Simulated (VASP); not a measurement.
# VOs (Pm-3m) in VASP: a series of runs, part 2 of 2

VASP 6.6.1. The steps go on from the part before.

### 3 Single point, r2SCAN, collinear spin, ferromagnetic start

This run uses another cell than the first one, of 12.99 Å³/atom.

Contents of POSCAR:

```
VOs
1.0
    2.9619633376      0.0000000000      0.0000000000
    0.0000000000      2.9619633376      0.0000000000
    0.0000000000      0.0000000000      2.9619633376
V Os
1 1
Direct
    0.0000000000      0.0000000000      0.0000000000
    0.5000000000      0.5000000000      0.5000000000
```

Contents of INCAR.step1:

```
SYSTEM = VOs
ALGO     = Normal         ! electronic algorithm
EDIFF    = 1E-4           ! SCF threshold, eV
ENCUT    = 520            ! plane-wave cutoff, eV
GGA      = PE             ! functional
ISMEAR   = -1             ! smearing method
ISPIN    = 2              ! spin polarisation
LASPH    = .TRUE.         ! aspherical terms in the spheres
LCHARG   = .FALSE.        ! write CHGCAR
LMAXMIX  = 4              ! l up to which the mixer works
LREAL    = .FALSE.        ! projectors in reciprocal space
LWAVE    = .TRUE.         ! write WAVECAR
MAGMOM   = 1.5 0          ! initial moments
NBANDS   = 22             ! bands
NELM     = 150            ! most SCF steps
PREC     = Accurate       ! precision mode
SIGMA    = 0.1            ! smearing width, eV
```

Contents of INCAR.step2:

```
SYSTEM = VOs
ALGO     = Normal         ! electronic algorithm
EDIFF    = 1E-7           ! SCF threshold, eV
ENCUT    = 520            ! plane-wave cutoff, eV
ISIF     = 2              ! what is computed and relaxed
ISMEAR   = -1             ! smearing method
ISPIN    = 2              ! spin polarisation
ISTART   = 1            
LASPH    = .TRUE.         ! aspherical terms in the spheres
LCHARG   = .FALSE.        ! write CHGCAR
LMAXMIX  = 4              ! l up to which the mixer works
LMIXTAU  = .TRUE.       
LORBIT   = 11             ! projections on sites
LREAL    = .FALSE.        ! projectors in reciprocal space
LWAVE    = .FALSE.        ! write WAVECAR
MAGMOM   = 1.5 0          ! initial moments
METAGGA  = R2SCAN         ! meta-GGA
NBANDS   = 22             ! bands
NELM     = 150            ! most SCF steps
PREC     = Accurate       ! precision mode
SIGMA    = 0.1            ! smearing width, eV
```

Contents of KPOINTS:

```
k-points
0
G
  10 10 10
  0 0 0
```

Potentials or basis: VASP PAW PBE potentials, release 64 (V_sv, Os).

On the command line:

```sh
cat potpaw_PBE.64/V_sv/POTCAR potpaw_PBE.64/Os/POTCAR > POTCAR
cp INCAR.step1 INCAR
mpirun -np 1 vasp_std > vasp.out
cp INCAR.step2 INCAR
mpirun -np 1 vasp_std > vasp.out
```

It took 5.1 min on 1 thread of Intel Xeon 8259CL, shared host; peak memory 0.2 GiB.

It converged, with:

- Free energy: -67.7547 eV
- Pressure: 15.4 GPa
- Net moment: 0.00 μB per cell
- Valence electrons inside the program's atomic spheres: V 11.71; Os 7.58

Levels at points of the mesh, in eV from the Fermi level:
Spin up:
| k point | band 8 | band 9 | band 10 | band 11 | band 12 | band 13 |
| --- | --- | --- | --- | --- | --- | --- |
| (0.00, 0.00, 0.00) | -2.39 | -2.39 | -2.39 | 1.03 | 1.03 | 2.80 |
| (0.50, 0.00, 0.00) | -2.66 | -2.66 | -2.10 | -0.72 | -0.61 | -0.61 |
| (0.50, 0.50, 0.00) | -4.54 | 0.19 | 0.19 | 0.56 | 1.10 | 1.18 |
| (0.50, 0.50, 0.50) | -2.71 | -2.71 | -2.71 | 1.25 | 1.25 | 1.86 |
Spin down:
| k point | band 7 | band 8 | band 9 | band 10 | band 11 | band 12 | band 13 | band 14 |
| --- | --- | --- | --- | --- | --- | --- | --- | --- |
| (0.00, 0.00, 0.00) | -6.87 | -2.39 | -2.39 | -2.39 | 1.03 | 1.03 | 2.80 | 2.80 |
| (0.50, 0.00, 0.00) | -4.62 | -2.66 | -2.66 | -2.10 | -0.72 | -0.61 | -0.61 | 0.61 |
| (0.50, 0.50, 0.00) | -4.54 | -4.54 | 0.19 | 0.19 | 0.56 | 1.10 | 1.18 | 1.78 |
| (0.50, 0.50, 0.50) | -5.24 | -2.71 | -2.71 | -2.71 | 1.25 | 1.25 | 1.86 | 1.86 |

Caveat: the cell stands under pressure; the moments typed at the start vanished in this run; the PAW data sets were made with another functional, which shifts forces and pressure a little; spin-orbit coupling is left out, which moves the levels of the heavy elements.

### 4 Single point, r2SCAN, collinear spin, ferromagnetic start

This run uses another cell than the first one, of 13.36 Å³/atom.

Contents of POSCAR:

```
VOs
1.0
    2.9895180672      0.0000000000      0.0000000000
    0.0000000000      2.9895180672      0.0000000000
    0.0000000000      0.0000000000      2.9895180672
V Os
1 1
Direct
    0.0000000000      0.0000000000      0.0000000000
    0.5000000000      0.5000000000      0.5000000000
```

Contents of INCAR.step1:

```
SYSTEM = VOs
PREC = Accurate
ENCUT = 520
ISMEAR = -1
SIGMA = 0.1
LREAL = .False.
LASPH = .True.
NELM = 150
ISPIN = 2
MAGMOM = 1.5 0
LMAXMIX = 4
NBANDS = 22
GGA = PE
ALGO = Normal
EDIFF = 1E-4
LWAVE = .True.
LCHARG = .False.
```

Contents of INCAR.step2:

```
SYSTEM = VOs
PREC = Accurate
ENCUT = 520
EDIFF = 1E-7
ISMEAR = -1
SIGMA = 0.1
LREAL = .False.
LASPH = .True.
NELM = 150
ALGO = Normal
ISIF = 2
LWAVE = .False.
LCHARG = .False.
ISPIN = 2
MAGMOM = 1.5 0
LORBIT = 11
LMAXMIX = 4
METAGGA = R2SCAN
LMIXTAU = .True.
NBANDS = 22
ISTART = 1
```

Contents of KPOINTS:

```
Automatic mesh
0
Gamma
  10 10 10
  0 0 0
```

On the command line:

```sh
cat potpaw_PBE.64/V_sv/POTCAR potpaw_PBE.64/Os/POTCAR > POTCAR
cp INCAR.step1 INCAR
mpirun -np 1 vasp_std > vasp.out
cp INCAR.step2 INCAR
mpirun -np 1 vasp_std > vasp.out
```

It took 5.5 min on 1 thread of Intel Xeon 8259CL, shared host; peak memory 0.2 GiB.

The run converged. Its results:

* Free energy: -67.8020 eV
* Pressure: 5.4 GPa
* Net moment: 0.00 μB per cell
* Valence electrons inside the program's atomic spheres: V 11.65; Os 7.50

Levels at points of the mesh, in eV from the Fermi level:
Spin up:
| k point | band 7 | band 8 | band 9 | band 10 | band 11 | band 12 | band 13 | band 14 |
| --- | --- | --- | --- | --- | --- | --- | --- | --- |
| (0.00, 0.00, 0.00) | -6.61 | -2.32 | -2.32 | -2.32 | 1.00 | 1.00 | 2.68 | 2.68 |
| (0.50, 0.00, 0.00) | -4.55 | -2.59 | -2.59 | -1.98 | -0.71 | -0.58 | -0.58 | 0.59 |
| (0.50, 0.50, 0.00) | -4.38 | -4.38 | 0.14 | 0.14 | 0.52 | 1.04 | 1.14 | 1.72 |
| (0.50, 0.50, 0.50) | -5.10 | -2.64 | -2.64 | -2.64 | 1.17 | 1.17 | 1.79 | 1.79 |
Spin down:
| k point | band 6 | band 7 | band 8 | band 9 | band 10 | band 11 | band 12 | band 13 | band 14 | band 15 |
| --- | --- | --- | --- | --- | --- | --- | --- | --- | --- | --- |
| (0.00, 0.00, 0.00) | -6.61 | -6.61 | -2.32 | -2.32 | -2.32 | 1.00 | 1.00 | 2.68 | 2.68 | 2.68 |
| (0.50, 0.00, 0.00) | -4.73 | -4.55 | -2.59 | -2.59 | -1.98 | -0.71 | -0.58 | -0.58 | 0.59 | 1.94 |
| (0.50, 0.50, 0.00) | -6.83 | -4.38 | -4.38 | 0.14 | 0.14 | 0.52 | 1.04 | 1.14 | 1.72 | 3.26 |
| (0.50, 0.50, 0.50) | -5.10 | -5.10 | -2.64 | -2.64 | -2.64 | 1.17 | 1.17 | 1.79 | 1.79 | 7.87 |

Caveat: the cell stands under pressure; the moments typed at the start vanished in this run; the PAW data sets were made with another functional, which shifts forces and pressure a little; spin-orbit coupling is left out, which moves the levels of the heavy elements.

### 5 Single point, r2SCAN, collinear spin, ferromagnetic start

This run uses another cell than the first one, of 13.72 Å³/atom.

Contents of POSCAR:

```
VOs
1.0
    3.0165740000      0.0000000000      0.0000000000
    0.0000000000      3.0165740000      0.0000000000
    0.0000000000      0.0000000000      3.0165740000
V Os
1 1
Direct
    0.0000000000      0.0000000000      0.0000000000
    0.5000000000      0.5000000000      0.5000000000
```

Contents of INCAR.step1:

```
ALGO = Normal
EDIFF = 1E-4
ENCUT = 520
GGA = PE
ISMEAR = -1
ISPIN = 2
LASPH = True
LCHARG = False
LMAXMIX = 4
LREAL = False
LWAVE = True
MAGMOM = 1.5 0
NBANDS = 22
NELM = 150
PREC = Accurate
SIGMA = 0.1
```

Contents of INCAR.step2:

```
ALGO = Normal
EDIFF = 1E-7
ENCUT = 520
ISIF = 2
ISMEAR = -1
ISPIN = 2
ISTART = 1
LASPH = True
LCHARG = False
LMAXMIX = 4
LMIXTAU = True
LORBIT = 11
LREAL = False
LWAVE = False
MAGMOM = 1.5 0
METAGGA = R2SCAN
NBANDS = 22
NELM = 150
PREC = Accurate
SIGMA = 0.1
```

Contents of KPOINTS:

```
k-points
0
Gamma
  10 10 10
```

Potentials or basis: VASP PAW PBE potentials, release 64 (V_sv, Os).

On the command line:

```sh
cat potpaw_PBE.64/V_sv/POTCAR potpaw_PBE.64/Os/POTCAR > POTCAR
cp INCAR.step1 INCAR
mpirun -np 1 vasp_std > vasp.out
cp INCAR.step2 INCAR
mpirun -np 1 vasp_std > vasp.out
```

OUTCAR:

```text
EDIFF = 1E-7
   ENCUT = 520
   ISIF = 2
   ISMEAR = -1
   ISPIN = 2
   ISTART = 1
   LASPH = True
   LORBIT = 11
   LREAL = False
   METAGGA = R2SCAN
   NELM = 150
   PREC = Accurate

 ion  position               nearest neighbor table
   1  0.000  0.000  0.000-   2 2.61   2 2.61   2 2.61   2 2.61   2 2.61   2 2.61   2 2.61   2 2.61

   2  0.500  0.500  0.500-   1 2.61   1 2.61   1 2.61   1 2.61   1 2.61   1 2.61   1 2.61   1 2.61

  LATTYP: Found a simple cubic cell.
 ALAT       =     3.0165740000

  Lattice vectors:

 A1 = (   3.0165740000,   0.0000000000,   0.0000000000)
 A2 = (   0.0000000000,   3.0165740000,   0.0000000000)
 A3 = (   0.0000000000,   0.0000000000,   3.0165740000)

Analysis of symmetry for initial positions (statically):
=====================================================================
 Subroutine PRICEL returns:
 Original cell was already a primitive cell.

 Routine SETGRP: Setting up the symmetry group for a
 simple cubic supercell.

[... 800 lines left out ...]
      4     -30.0871      1.00000
      5       0.0567      1.00000
      6       3.7227      1.00000
[... 589 lines left out ...]
     21      29.4261      0.00000
     22      31.0558      0.00000

 [... further k-points ...]

------------------------ aborting loop because EDIFF is reached ----------------------------------------

  FORCE on cell =-STRESS in cart. coord.  units (eV):
  Direction    XX          YY          ZZ          XY          YZ          ZX
  --------------------------------------------------------------------------------------
  -------------------------------------------------------------------------------------
  Total       -0.5404794     -0.5404794     -0.5404794      0.0000000      0.0000000     -0.0000000
  in kB      -31.5462500    -31.5462500    -31.5462500      0.0000000      0.0000000     -0.0000000
  external PRESSURE =     -31.5462500 kB  Pullay stress =       0.0000000 kB

 VOLUME and BASIS-vectors are now :
 -----------------------------------------------------------------------------
  energy-cutoff  :      520.00
  volume of cell :       27.45
      direct lattice vectors                 reciprocal lattice vectors
     3.016574000  0.000000000  0.000000000     0.331501896  0.000000000  0.000000000
     0.000000000  3.016574000  0.000000000     0.000000000  0.331501896  0.000000000
     0.000000000  0.000000000  3.016574000     0.000000000  0.000000000  0.331501896

 POSITION                                       TOTAL-FORCE (eV/Angst)
 -----------------------------------------------------------------------------------
      0.00000      0.00000      0.00000         0.000000      0.000000      0.000000
      1.50829      1.50829      1.50829         0.000000      0.000000      0.000000
 -----------------------------------------------------------------------------------
    total drift:                                0.000000      0.000000      0.000000

  FREE ENERGIE OF THE ION-ELECTRON SYSTEM (eV)
  ---------------------------------------------------
  free  energy   TOTEN  =       -67.8070177321 eV

  energy  without entropy=      -67.7241544778  energy(sigma->0) =      -67.76558610

 total charge

# of ion       s       p       d       tot
------------------------------------------
    1        2.311   6.291   2.987  11.588
    2        0.679   0.702   6.038   7.419
--------------------------------------------------
tot          2.989   6.993   9.025  19.007

 magnetization (x)

# of ion       s       p       d       tot
------------------------------------------
    1        0.000   0.000  -0.000  -0.000
    2        0.000   0.000   0.000   0.000
--------------------------------------------------
tot          0.000   0.000  -0.000   0.000
```

OUTCAR.step1:

```text
EDIFF = 1E-4
   ENCUT = 520
   GGA = PE
   ISMEAR = -1
   ISPIN = 2
[... 1443 lines left out ...]
      0.00000      0.00000      0.00000         0.000000      0.000000      0.000000
      1.50829      1.50829      1.50829         0.000000      0.000000      0.000000
 -----------------------------------------------------------------------------------
    total drift:                                0.000000      0.000000      0.000000

  FREE ENERGIE OF THE ION-ELECTRON SYSTEM (eV)
  ---------------------------------------------------
  free  energy   TOTEN  =       -20.7607927473 eV

  energy  without entropy=      -20.6749051809  energy(sigma->0) =      -20.71784896
```

OSZICAR.step1:

```text
N       E                     dE             d eps       ncg     rms          rms(c)
DAV:   1     0.186428064477E+03    0.18643E+03   -0.10192E+04  4928   0.100E+03
DAV:   2    -0.169081939198E+02   -0.20334E+03   -0.19160E+03  5120   0.334E+02
DAV:   3    -0.229150061567E+02   -0.60068E+01   -0.59481E+01  5768   0.612E+01
DAV:   4    -0.229484032673E+02   -0.33397E-01   -0.33390E-01  5192   0.487E+00
DAV:   5    -0.229486325517E+02   -0.22928E-03   -0.22928E-03  5708   0.407E-01    0.245E+01
DAV:   6    -0.225722908477E+02    0.37634E+00   -0.17011E+01  5300   0.315E+01    0.149E+01
DAV:   7    -0.212816226309E+02    0.12907E+01   -0.17948E+01  5704   0.257E+01    0.804E+00
DAV:   8    -0.207629124165E+02    0.51871E+00   -0.18631E+00  5174   0.101E+01    0.183E+00
DAV:   9    -0.207651993300E+02   -0.22869E-02   -0.39203E-02  5276   0.160E+00    0.784E-01
DAV:  10    -0.207613517177E+02    0.38476E-02   -0.27663E-03  5306   0.350E-01    0.341E-01
DAV:  11    -0.207607160781E+02    0.63564E-03   -0.13992E-03  5332   0.329E-01    0.117E-01
DAV:  12    -0.207607927473E+02   -0.76669E-04   -0.22039E-04  3182   0.939E-02
   1 F= -.20760793E+02 E0= -.20717849E+02  d E =-.858876E-01  mag=     0.0830
```

Run time: 5.9 min. Hardware: 1 thread of Intel Xeon 8259CL, shared host; peak memory 0.2 GiB.

Results:

```yaml
Free_energy: -67.8070 eV
Pressure: -3.2 GPa
Net_moment: 0.00 μB per cell
Valence_electrons_inside_the_program's_atomic_spheres: V 11.59; Os 7.42
```

Caveat: the cell stands under tension; the moments typed at the start vanished in this run; the PAW data sets were made with another functional, which shifts forces and pressure a little; spin-orbit coupling is left out, which moves the levels of the heavy elements.

### 6 Summary

| cell | gap on the mesh (eV) | pressure (GPa) | moment (μB) |
| --- | --- | --- | --- |
| a = 2.934 Å, 2 atoms | none | 26.9 | 0.00 |
| a = 2.962 Å, 2 atoms | none | 15.4 | 0.00 |
| a = 2.990 Å, 2 atoms | none | 5.4 | 0.00 |
| a = 3.017 Å, 2 atoms | none | -3.2 | 0.00 |

Alike in all rows: task single point; level r2SCAN; potentials or basis VASP PAW PBE potentials, release 64 (V_sv, Os); spin collinear, ferromagnetic start; k mesh 10 × 10 × 10; cutoff (eV) 520; smearing fermi-dirac 0.1 eV.

Caveats: the moments typed at the start vanished in this run; the PAW data sets were made with another functional, which shifts forces and pressure a little; spin-orbit coupling is left out, which moves the levels of the heavy elements; the cell stands under pressure (at least some runs); the cell stands under tension (at least some runs).

Absolute energies hang on the potentials; compare differences alone.
